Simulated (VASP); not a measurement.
# BeAu3 (Pm-3m) in VASP: notebook, part 2 of 2

VASP 6.6.1. The steps go on from the part before.

### Step 3. Relaxation of cell and atoms, PBEsol

This run uses another cell than the first one, of 16.14 Å³/atom, 1.056 times its volume.

Contents of INCAR:

```
SYSTEM = BeAu3
  PREC = Accurate
  ENCUT = 600
  EDIFF = 1E-6
  ISMEAR = 0
  SIGMA = 0.05
  LREAL = .FALSE.
  LASPH = .TRUE.
  NELM = 80
  ALGO = Normal
  ISIF = 3
  LWAVE = .FALSE.
  LCHARG = .FALSE.
  GGA = PS
  IBRION = 2
  NSW = 80
  EDIFFG = -0.02
```

Contents of KPOINTS:

```
Automatic mesh
0
G
  5 5 5
  0 0 0
```

Contents of POSCAR:

```
BeAu3
1.0
    4.0117060000      0.0000000000      0.0000000000
    0.0000000000      4.0117060000      0.0000000000
    0.0000000000      0.0000000000      4.0117060000
Be Au
1 3
Direct
    0.0000000000      0.0000000000      0.0000000000
    0.0000000000      0.5000000000      0.5000000000
    0.5000000000      0.0000000000      0.5000000000
    0.5000000000      0.5000000000      0.0000000000
```

Potentials or basis: VASP PAW PBE potentials, release 64 (Be, Au).

Started as:

```bash
cat potpaw_PBE.64/Be/POTCAR potpaw_PBE.64/Au/POTCAR > POTCAR
mpirun -np 1 vasp_std > vasp.out
```

OUTCAR:

```text
SYSTEM = BeAu3
   PREC = Accurate
   ENCUT = 600
   EDIFF = 1E-6
   ISMEAR = 0
   LREAL = .FALSE.
   LASPH = .TRUE.
   NELM = 80
   ISIF = 3
   GGA = PS
   IBRION = 2
   NSW = 80
   EDIFFG = -0.02

 ion  position               nearest neighbor table
   1  0.000  0.000  0.000-   2 2.84   3 2.84   4 2.84   2 2.84   3 2.84   2 2.84   4 2.84   2 2.84
                             3 2.84   4 2.84   3 2.84   4 2.84
   2  0.000  0.500  0.500-   1 2.84   3 2.84   4 2.84   1 2.84   4 2.84   1 2.84   3 2.84   1 2.84
                             3 2.84   4 2.84   4 2.84   3 2.84
   3  0.500  0.000  0.500-   1 2.84   2 2.84   4 2.84   1 2.84   4 2.84   2 2.84   4 2.84   4 2.84
                             1 2.84   2 2.84   1 2.84   2 2.84
   4  0.500  0.500  0.000-   1 2.84   2 2.84   3 2.84   2 2.84   3 2.84   1 2.84   3 2.84   3 2.84
                             1 2.84   2 2.84   2 2.84   1 2.84

  LATTYP: Found a simple cubic cell.
 ALAT       =     4.0117060000

  Lattice vectors:

 A1 = (   4.0117060000,   0.0000000000,   0.0000000000)
 A2 = (   0.0000000000,   4.0117060000,   0.0000000000)
 A3 = (   0.0000000000,   0.0000000000,   4.0117060000)

Analysis of symmetry for initial positions (statically):
=====================================================================
 Subroutine PRICEL returns:
 Original cell was already a primitive cell.

 Routine SETGRP: Setting up the symmetry group for a
 simple cubic supercell.

 Subroutine GETGRP returns: Found 48 space group operations
[... 9 lines left out ...]

 Routine SETGRP: Setting up the symmetry group for a
 simple cubic supercell.

 Subroutine GETGRP returns: Found 48 space group operations
[... 11 lines left out ...]
                                     Primitive cell

  volume of cell :      64.5635

  direct lattice vectors                    reciprocal lattice vectors
     4.011706000  0.000000000  0.000000000     0.249270510  0.000000000  0.000000000
     0.000000000  4.011706000  0.000000000     0.000000000  0.249270510  0.000000000
     0.000000000  0.000000000  4.011706000     0.000000000  0.000000000  0.249270510

  length of vectors
     4.011706000  4.011706000  4.011706000     0.249270510  0.249270510  0.249270510

  position of ions in fractional coordinates (direct lattice)
     0.000000000  0.000000000  0.000000000
     0.000000000  0.500000000  0.500000000
     0.500000000  0.000000000  0.500000000
     0.500000000  0.500000000  0.000000000

  ion indices of the primitive-cell ions
   primitive index   ion index
                 1           1
                 2           2
                 3           3
                 4           4

----------------------------------------------------------------------------------------

 KPOINTS: Automatic mesh

Automatic generation of k-mesh.
 Grid dimensions read from file:
 generate k-points for:    5    5    5

 Generating k-lattice:

  Cartesian coordinates                     Fractional coordinates (reciprocal lattice)
     0.049854102  0.000000000  0.000000000     0.200000000  0.000000000  0.000000000
     0.000000000  0.049854102  0.000000000     0.000000000  0.200000000  0.000000000
     0.000000000  0.000000000  0.049854102     0.000000000  0.000000000  0.200000000

  Length of vectors
     0.049854102  0.049854102  0.049854102

  Shift w.r.t. Gamma in fractional coordinates (k-lattice)
     0.000000000  0.000000000  0.000000000

 Subroutine IBZKPT returns following result:
 ===========================================

 Found     10 irreducible k-points:

 Following reciprocal coordinates:
            Coordinates               Weight
  0.000000  0.000000  0.000000      1.000000
  0.200000  0.000000  0.000000      6.000000
  0.400000  0.000000  0.000000      6.000000
  0.200000  0.200000  0.000000     12.000000
  0.400000  0.200000  0.000000     24.000000
  0.400000  0.400000  0.000000     12.000000
  0.200000  0.200000  0.200000      8.000000
  0.400000  0.200000  0.200000     24.000000
  0.400000  0.400000  0.200000     24.000000
  0.400000  0.400000  0.400000      8.000000
   k-points           NKPTS =     10   k-points in BZ     NKDIM =     10   number of bands    NBANDS=     21
   number of dos      NEDOS =    301   number of ions     NIONS =      4
   total plane-waves  NPLWV =  32768
   dimension x,y,z NGX =    32 NGY =   32 NGZ =   32
   dimension x,y,z NGXF=    64 NGYF=   64 NGZF=   64
   ions per type =               1   3
   NGX,Y,Z   is equivalent  to a cutoff of  13.26, 13.26, 13.26 a.u.
   NGXF,Y,Z  is equivalent  to a cutoff of  26.52, 26.52, 26.52 a.u.
 SYSTEM =  BeAu3
   PREC   = accura    normal or accurate (medium, high low for compatibility)
   ISTART =      0    job   : 0-new  1-cont  2-samecut
   ICHARG =      2    charge: 1-file 2-atom 10-const
   ISPIN  =      1    spin polarized calculation?
   LNONCOLLINEAR =      F non collinear calculations
   LSORBIT =      F    spin-orbit coupling
   LASPH  =      T    aspherical Exc in radial PAW
   ENCUT  =  600.0 eV  44.10 Ry    6.64 a.u.   8.01  8.01  8.01*2*pi/ulx,y,z
   NELM   =     80;   NELMIN=  2; NELMDL= -5     # of ELM steps
   EDIFF  = 0.1E-05   stopping-criterion for ELM
   LREAL  =      F    real-space projection
   EDIFFG = -.2E-01   stopping-criterion for IOM
   NSW    =     80    number of steps for IOM
   IBRION =      2    ionic relax: 0-MD 1-quasi-New 2-CG
   NFREE  =      1    steps in history (QN), initial steepest desc. (CG)
   ISIF   =      3    stress and relaxation
   ISYM   =      2    0-nonsym 1-usesym 2-fastsym
   POTIM  = 0.5000    time-step for ionic-motion
   TEBEG  =    0.0;   TEEND  =   0.0 temperature during run
   PSTRESS=    0.0 pullay stress
   NELECT =      35.0000    total number of electrons
   NUPDOWN=      -1.0000    fix difference up-down
   EMIN   =  10.00;   EMAX   =-10.00  energy-range for DOS
   EFERMI =   0.00;   METHOD = LEGACY
   ISMEAR =     0;   SIGMA  =   0.05  broadening in eV -4-tet -1-fermi 0-gaus
   EFERMI_NEDOS =   21; number of points for ismear=-14 and -15
   IALGO  =     38    algorithm
   IMIX   =      4    mixing-type and parameters
     AMIX     =   0.40;   BMIX     =  1.00
     AMIX_MAG =   1.60;   BMIX_MAG =  1.00
  volume/ion in A,a.u.               =      16.14       108.92
  Fermi-wavevector in a.u.,A,eV,Ry     =   1.334858  2.522516 24.243486  1.781846
  Thomas-Fermi vector in A             =   2.463607
   LORBIT       =      0    0 simple, 1 ext, 2 COOP (PROOUT), +10 PAW based schemes
   GGA     = PS    functional components
   LHFCALC =     F    Hartree Fock is set to
   AEXX    =    0.0000 exact exchange contribution
   IVDW    =     0    specifies the selected vdW correction
   LEPSILON=     F    determine dielectric tensor
   LRPA    =     F    only Hartree local field effects (RPA)
 conjugate gradient relaxation of ions
 non-spin polarized calculation
 Gauss-broadening in eV      SIGMA  =   0.05
  energy-cutoff  :      600.00
  volume of cell :       64.56
 maximum number of plane-waves:      2188
   NGX = 17   NGY = 17   NGZ = 17

--------------------------------------- Ionic step        1  -------------------------------------------

 number of electron      35.0000016 magnetization

 Free energy of the ion-electron system (eV)
  ---------------------------------------------------
  ext. energy  EPLUGINS =         0.00000000
  ---------------------------------------------------
  free energy    TOTEN  =       -15.62906199 eV

  energy without entropy =      -15.62701616  energy(sigma->0) =      -15.62803907

------------------------ aborting loop because EDIFF is reached ----------------------------------------

  FORCE on cell =-STRESS in cart. coord.  units (eV):
  Direction    XX          YY          ZZ          XY          YZ          ZX
  --------------------------------------------------------------------------------------
  -------------------------------------------------------------------------------------
  Total       -3.2294895     -3.2294895     -3.2294895      0.0000000     -0.0000000      0.0000000
  in kB      -80.1414450    -80.1414450    -80.1414450      0.0000000     -0.0000000      0.0000000
  external PRESSURE =     -80.1414450 kB  Pullay stress =       0.0000000 kB
[... 61 lines left out ...]
  energy  without entropy=      -15.5743967850  energy(sigma->0) =      -15.57556555

--------------------------------------- Ionic step        3  -------------------------------------------

 number of electron      34.9999990 magnetization

 Free energy of the ion-electron system (eV)
  ---------------------------------------------------
  ext. energy  EPLUGINS =         0.00000000
  ---------------------------------------------------
  free energy    TOTEN  =       -15.72145170 eV

  energy without entropy =      -15.71853396  energy(sigma->0) =      -15.71999283

 E-fermi :   8.9398     XC(G=0): -12.3737

 val. band max:        8.9073196215   @ k =   0.2000   0.2000   0.0000
 cond. band min:       9.4572340792   @ k =   0.2000   0.2000   0.2000
 fundamental gap:      0.5499144577
 Fermi energy:         8.9398360442

 k-point     1 :       0.0000    0.0000    0.0000
  band No.  band energies     occupation
      1      -1.3562      2.00000
      2       1.1148      2.00000
      3       2.1241      2.00000
      4       2.1241      2.00000
      5       2.1241      2.00000
      6       2.4045      2.00000
[... 260 lines left out ...]
  FREE ENERGIE OF THE ION-ELECTRON SYSTEM (eV)
  ---------------------------------------------------
  free  energy   TOTEN  =       -15.7214516974 eV

  energy  without entropy=      -15.7185339635  energy(sigma->0) =      -15.71999283

 reached required accuracy - stopping structural energy minimisation
```

CONTCAR:

```text
BeAu3
   1.00000000000000
     3.9396310845154474    0.0000000000000000    0.0000000000000000
     0.0000000000000000    3.9396310845154474    0.0000000000000000
     0.0000000000000000   -0.0000000000000000    3.9396310845154474
  Be              Au
     1     3
Direct
     0.0000000000000000    0.0000000000000000    0.0000000000000000
     0.0000000000000000    0.5000000000000000    0.5000000000000000
     0.5000000000000000    0.0000000000000000    0.5000000000000000
     0.5000000000000000    0.5000000000000000    0.0000000000000000

  0.00000000E+00  0.00000000E+00  0.00000000E+00
  0.00000000E+00  0.00000000E+00  0.00000000E+00
  0.00000000E+00  0.00000000E+00  0.00000000E+00
  0.00000000E+00  0.00000000E+00  0.00000000E+00
```

Run time: 68 s. Hardware: 1 thread of AMD EPYC 7R13, shared host; peak memory 0.16 GiB.

What came out:

```yaml
Free_energy: -15.7215 eV
Relaxed_volume: 15.29 Å³/atom
Relaxed_cell: a = 3.940 Å, b = 3.940 Å, c = 3.940 Å, α = 90.00°, β = 90.00°, γ = 90.00°
Space_group_after_relaxing_to_0.05_Å: Pm-3m (No. 221)
Energy_gained_by_relaxing: 23.1 meV/atom
Ionic_steps: 3
Pressure_after_relaxing: -0.2 GPa
```

Step by step:
```tsv
step	energy change (eV)	largest force (eV/Å)	pressure (GPa)	volume (Å³)
1	0.0000	0.0000	-8.01	64.56
2	0.0523	0.0000	13.14	57.31
3	-0.0924	0.0000	-0.18	61.15
```

Final structure:
```cif
data_structure
_symmetry_space_group_name_H-M 'P 1'
_symmetry_Int_Tables_number 1
_cell_length_a 3.9396
_cell_length_b 3.9396
_cell_length_c 3.9396
_cell_angle_alpha 90.000
_cell_angle_beta 90.000
_cell_angle_gamma 90.000
_cell_volume 61.15
loop_
_atom_site_label
_atom_site_type_symbol
_atom_site_fract_x
_atom_site_fract_y
_atom_site_fract_z
_atom_site_occupancy
Be1 Be 0.00000 0.00000 0.00000 1
Au1 Au 0.00000 0.50000 0.50000 1
Au2 Au 0.50000 0.00000 0.50000 1
Au3 Au 0.50000 0.50000 0.00000 1
```

Levels at points of the mesh, in eV from the Fermi level:
```csv
k point,band 13,band 14,band 15,band 16,band 17,band 18,band 19,band 20,band 21
"(0.00, 0.00, 0.00)",-1.96,-1.53,-1.53,-1.53,-0.12,-0.12,-0.12,5.43,5.69
```

Caveat: the PAW data sets were made with another functional, which shifts forces and pressure a little; spin-orbit coupling is left out, which moves the levels of the heavy elements.
